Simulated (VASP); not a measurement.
# Ga2SeS (P-3m1) in VASP: further runs, part 2 of 3

VASP 6.6.1. The steps go on from the part before.

### 3 Single point, PBEsol (the distance across one plane changed)

Contents of INCAR:

```
SYSTEM = Ga2SeS
PREC     = Accurate       ! precision mode
ENCUT    = 520            ! plane-wave cutoff, eV
EDIFF    = 1E-6           ! SCF threshold, eV
ISMEAR   = 0              ! smearing method
SIGMA    = 0.05           ! smearing width, eV
LREAL    = .FALSE.        ! projectors in reciprocal space
LASPH    = .TRUE.         ! aspherical terms in the spheres
NELM     = 60             ! most SCF steps
ALGO     = Normal         ! electronic algorithm
ISIF     = 2              ! what is computed and relaxed
LWAVE    = .FALSE.        ! write WAVECAR
LCHARG   = .FALSE.        ! write CHGCAR
GGA      = PS             ! functional
NBANDS   = 48             ! bands
```

Contents of KPOINTS:

```
regular mesh
0
G
  8 8 2
  0 0 0
```

Contents of POSCAR:

```
Ga2SeS
1.0
   -3.6578411923      0.0000000000      0.0000000000
   -1.8289205962     -3.1677833955      0.0000000000
    0.0000000000      0.0000000000     16.0597551096
Ga Se S
4 2 2
Direct
    0.3333333333      0.3333333333      0.3217847009
    0.6666666667      0.6666666667      0.6875554166
    0.6666666667      0.6666666667      0.8391374932
    0.3333333333      0.3333333333      0.1702026243
    0.6666666667      0.6666666667      0.3973238683
    0.3333333333      0.3333333333      0.6120162492
    0.3333333333      0.3333333333      0.9041165434
    0.6666666667      0.6666666667      0.1052235741
```

Potentials or basis: VASP PAW PBE potentials, release 64 (Ga_d, Se, S).

Run with:

```sh
$ cat potpaw_PBE.64/Ga_d/POTCAR potpaw_PBE.64/Se/POTCAR potpaw_PBE.64/S/POTCAR > POTCAR
$ mpirun -np 1 vasp_std > vasp.out
```

OUTCAR:

```text
SYSTEM = Ga2SeS
   PREC = Accurate
   ENCUT = 520
   EDIFF = 1E-6
   ISMEAR = 0
   LREAL = .FALSE.
   LASPH = .TRUE.
   NELM = 60
   ISIF = 2
   GGA = PS

 ion  position               nearest neighbor table
   1  0.333  0.333  0.322-   4 2.43   5 2.44   5 2.44   5 2.44
   2  0.667  0.667  0.688-   3 2.43   6 2.44   6 2.44   6 2.44
   3  0.667  0.667  0.839-   7 2.36   7 2.36   7 2.36   2 2.43
   4  0.333  0.333  0.170-   8 2.36   8 2.36   8 2.36   1 2.43
   5  0.667  0.667  0.397-   1 2.44   1 2.44   1 2.44
   6  0.333  0.333  0.612-   2 2.44   2 2.44   2 2.44
   7  0.333  0.333  0.904-   3 2.36   3 2.36   3 2.36
   8  0.667  0.667  0.105-   4 2.36   4 2.36   4 2.36

  LATTYP: Found a hexagonal cell.
 ALAT       =     3.6578411923
 C/A-ratio  =     4.3905009172

  Lattice vectors:

 A1 = (   1.8289205962,   3.1677833955,   0.0000000000)
 A2 = (  -3.6578411923,   0.0000000000,   0.0000000000)
 A3 = (   0.0000000000,   0.0000000000,  16.0597551096)

Analysis of symmetry for initial positions (statically):
=====================================================================
 Subroutine PRICEL returns:
 Original cell was already a primitive cell.

 Routine SETGRP: Setting up the symmetry group for a
 hexagonal supercell.

 Subroutine GETGRP returns: Found 12 space group operations
 (whereof  6 operations were pure point group operations)
 out of a pool of 24 trial point group operations.

The static configuration has the point symmetry C_3v.
 The point group associated with its full space group is D_3d.

Analysis of symmetry for dynamics (positions and initial velocities):
=====================================================================
 Subroutine PRICEL returns:
 Original cell was already a primitive cell.

 Routine SETGRP: Setting up the symmetry group for a
 hexagonal supercell.

 Subroutine GETGRP returns: Found 12 space group operations
 (whereof  6 operations were pure point group operations)
 out of a pool of 24 trial point group operations.

The dynamic configuration has the point symmetry C_3v.
 The point group associated with its full space group is D_3d.

 Subroutine INISYM returns: Found 12 space group operations
 (whereof  6 operations are pure point group operations),
 and found     1 'primitive' translations

----------------------------------------------------------------------------------------

                                     Primitive cell

  volume of cell :     186.0884

  direct lattice vectors                    reciprocal lattice vectors
    -3.657841192  0.000000000  0.000000000    -0.273385297  0.157839075  0.000000000
    -1.828920596 -3.167783395  0.000000000     0.000000000 -0.315678149  0.000000000
     0.000000000  0.000000000 16.059755110     0.000000000  0.000000000  0.062267450

  length of vectors
     3.657841192  3.657841192 16.059755110     0.315678149  0.315678149  0.062267450

  position of ions in fractional coordinates (direct lattice)
     0.333333333  0.333333333  0.321784701
     0.666666667  0.666666667  0.687555417
     0.666666667  0.666666667  0.839137493
     0.333333333  0.333333333  0.170202624
     0.666666667  0.666666667  0.397323868
     0.333333333  0.333333333  0.612016249
[... 43 lines left out ...]
  0.125000  0.000000  0.000000      6.000000
  0.250000  0.000000  0.000000      6.000000
  0.375000  0.000000  0.000000      6.000000
  0.500000  0.000000  0.000000      3.000000
  0.250000  0.125000  0.000000      6.000000
[... 12 lines left out ...]
  0.500000  0.250000  0.500000      6.000000
 -0.375000  0.250000  0.500000      6.000000
   k-points           NKPTS =     20   k-points in BZ     NKDIM =     20   number of bands    NBANDS=     48
   number of dos      NEDOS =    301   number of ions     NIONS =      8
   total plane-waves  NPLWV =  94080
   dimension x,y,z NGX =    28 NGY =   28 NGZ =  120
   dimension x,y,z NGXF=    56 NGYF=   56 NGZF=  240
   ions per type =               4   2   2
   NGX,Y,Z   is equivalent  to a cutoff of  12.73, 12.73, 12.42 a.u.
   NGXF,Y,Z  is equivalent  to a cutoff of  25.45, 25.45, 24.84 a.u.
 SYSTEM =  Ga2SeS
   PREC   = accura    normal or accurate (medium, high low for compatibility)
   ISTART =      0    job   : 0-new  1-cont  2-samecut
   ICHARG =      2    charge: 1-file 2-atom 10-const
   ISPIN  =      1    spin polarized calculation?
   LNONCOLLINEAR =      F non collinear calculations
   LSORBIT =      F    spin-orbit coupling
   LASPH  =      T    aspherical Exc in radial PAW
   ENCUT  =  520.0 eV  38.22 Ry    6.18 a.u.   6.80  6.80 29.86*2*pi/ulx,y,z
   NELM   =     60;   NELMIN=  2; NELMDL= -5     # of ELM steps
   EDIFF  = 0.1E-05   stopping-criterion for ELM
   LREAL  =      F    real-space projection
   EDIFFG = 0.1E-04   stopping-criterion for IOM
   NSW    =      0    number of steps for IOM
   IBRION =     -1    ionic relax: 0-MD 1-quasi-New 2-CG
   NFREE  =      0    steps in history (QN), initial steepest desc. (CG)
   ISIF   =      2    stress and relaxation
   ISYM   =      2    0-nonsym 1-usesym 2-fastsym
   POTIM  = 0.5000    time-step for ionic-motion
   TEBEG  =    0.0;   TEEND  =   0.0 temperature during run
   PSTRESS=    0.0 pullay stress
   NELECT =      76.0000    total number of electrons
   NUPDOWN=      -1.0000    fix difference up-down
   EMIN   =  10.00;   EMAX   =-10.00  energy-range for DOS
   EFERMI =   0.00;   METHOD = LEGACY
   ISMEAR =     0;   SIGMA  =   0.05  broadening in eV -4-tet -1-fermi 0-gaus
   EFERMI_NEDOS =   21; number of points for ismear=-14 and -15
   IALGO  =     38    algorithm
   IMIX   =      4    mixing-type and parameters
     AMIX     =   0.40;   BMIX     =  1.00
     AMIX_MAG =   1.60;   BMIX_MAG =  1.00
  volume/ion in A,a.u.               =      23.26       156.97
  Fermi-wavevector in a.u.,A,eV,Ry     =   1.214618  2.295295 20.072624  1.475296
  Thomas-Fermi vector in A             =   2.350032
   LORBIT       =      0    0 simple, 1 ext, 2 COOP (PROOUT), +10 PAW based schemes
   GGA     = PS    functional components
   LHFCALC =     F    Hartree Fock is set to
   AEXX    =    0.0000 exact exchange contribution
   IVDW    =     0    specifies the selected vdW correction
   LEPSILON=     F    determine dielectric tensor
   LRPA    =     F    only Hartree local field effects (RPA)
 non-spin polarized calculation
 Gauss-broadening in eV      SIGMA  =   0.05
  energy-cutoff  :      520.00
  volume of cell :      186.09
 maximum number of plane-waves:      5032
   NGX = 13   NGY = 13   NGZ = 59

 number of electron      75.9999987 magnetization

 Free energy of the ion-electron system (eV)
  ---------------------------------------------------
  ext. energy  EPLUGINS =         0.00000000
  ---------------------------------------------------
  free energy    TOTEN  =       -34.62992760 eV

  energy without entropy =      -34.62992760  energy(sigma->0) =      -34.62992760

 E-fermi :   3.5486     XC(G=0):  -9.4768

 val. band max:        3.3191728149   @ k =   0.0000   0.0000   0.0000
 cond. band min:       4.6945928246   @ k =   0.0000   0.0000   0.0000
 fundamental gap:      1.3754200097
 Fermi energy:         3.5486181837

 k-point     1 :       0.0000    0.0000    0.0000
  band No.  band energies     occupation
      1     -11.6295      2.00000
      2     -11.6271      2.00000
      3     -11.5254      2.00000
      4     -11.5254      2.00000
      5     -11.5252      2.00000
      6     -11.5252      2.00000
[... 1009 lines left out ...]
     47       9.0118      0.00000
     48       9.3526      0.00000

------------------------ aborting loop because EDIFF is reached ----------------------------------------

  FORCE on cell =-STRESS in cart. coord.  units (eV):
  Direction    XX          YY          ZZ          XY          YZ          ZX
  --------------------------------------------------------------------------------------
  -------------------------------------------------------------------------------------
  Total        0.0575287      0.0575287      0.0614207      0.0000000      0.0000000      0.0000000
  in kB        0.4953083      0.4953083      0.5288178      0.0000000      0.0000000      0.0000000
  external PRESSURE =       0.5064781 kB  Pullay stress =       0.0000000 kB

 VOLUME and BASIS-vectors are now :
 -----------------------------------------------------------------------------
  energy-cutoff  :      520.00
  volume of cell :      186.09
      direct lattice vectors                 reciprocal lattice vectors
    -3.657841192  0.000000000  0.000000000    -0.273385297  0.157839075  0.000000000
    -1.828920596 -3.167783395  0.000000000     0.000000000 -0.315678149  0.000000000
     0.000000000  0.000000000 16.059755110     0.000000000  0.000000000  0.062267450

 POSITION                                       TOTAL-FORCE (eV/Angst)
 -----------------------------------------------------------------------------------
     -1.82892     -1.05593      5.16778        -0.000000      0.000000     -0.023999
     -3.65784     -2.11186     11.04197         0.000000     -0.000000      0.023999
     -3.65784     -2.11186     13.47634         0.000000      0.000000     -0.012109
     -1.82892     -1.05593      2.73341        -0.000000     -0.000000      0.012109
     -3.65784     -2.11186      6.38092        -0.000000      0.000000      0.020248
     -1.82892     -1.05593      9.82883        -0.000000     -0.000000     -0.020248
     -1.82892     -1.05593     14.51989        -0.000000      0.000000     -0.013228
     -3.65784     -2.11186      1.68986        -0.000000     -0.000000      0.013228
 -----------------------------------------------------------------------------------
    total drift:                               -0.000000     -0.000000     -0.000282

  FREE ENERGIE OF THE ION-ELECTRON SYSTEM (eV)
  ---------------------------------------------------
  free  energy   TOTEN  =       -34.6299275963 eV

  energy  without entropy=      -34.6299275963  energy(sigma->0) =      -34.62992760
```

Run time: 2.4 min. Hardware: 1 thread of Intel Xeon Platinum 8488C (Sapphire Rapids), shared host; peak memory 0.37 GiB.

Results:

```
Free energy            : -34.6299 eV
Pressure               : 0.1 GPa
Largest force          : 0.024 eV/Å
Band gap on the k mesh : 1.38 eV
```

Forces on the atoms (eV/Å):
```
Ga   0.000  0.000 -0.024
Ga   0.000  0.000  0.024
Ga   0.000  0.000 -0.012
Ga   0.000  0.000  0.012
Se   0.000  0.000  0.020
Se   0.000  0.000 -0.020
S    0.000  0.000 -0.013
S    0.000  0.000  0.013
```

Levels at points of the mesh, in eV from the valence-band top:
```
           k point  band 36  band 37  band 38  band 39  band 40  band 41
(0.00, 0.00, 0.00)    -0.70    -0.70     0.00     1.38     2.01     2.80
(0.50, 0.00, 0.00)    -2.13    -2.08    -1.71     1.48     1.52     1.98
(0.00, 0.00, 0.50)    -0.70    -0.70    -0.70     1.74     1.87     2.70
(0.50, 0.00, 0.50)    -2.09    -1.94    -1.94     1.59     1.70     1.86
```

Caveat: the cell differs from its parent crystal (the distance across one plane changed); the PAW data sets were made with another functional, which shifts forces and pressure a little; this functional lacks dispersion, which binds layers or chains, so the pressure and a relaxed spacing across them are unreliable.

(Part 2 of 3 ends here.)
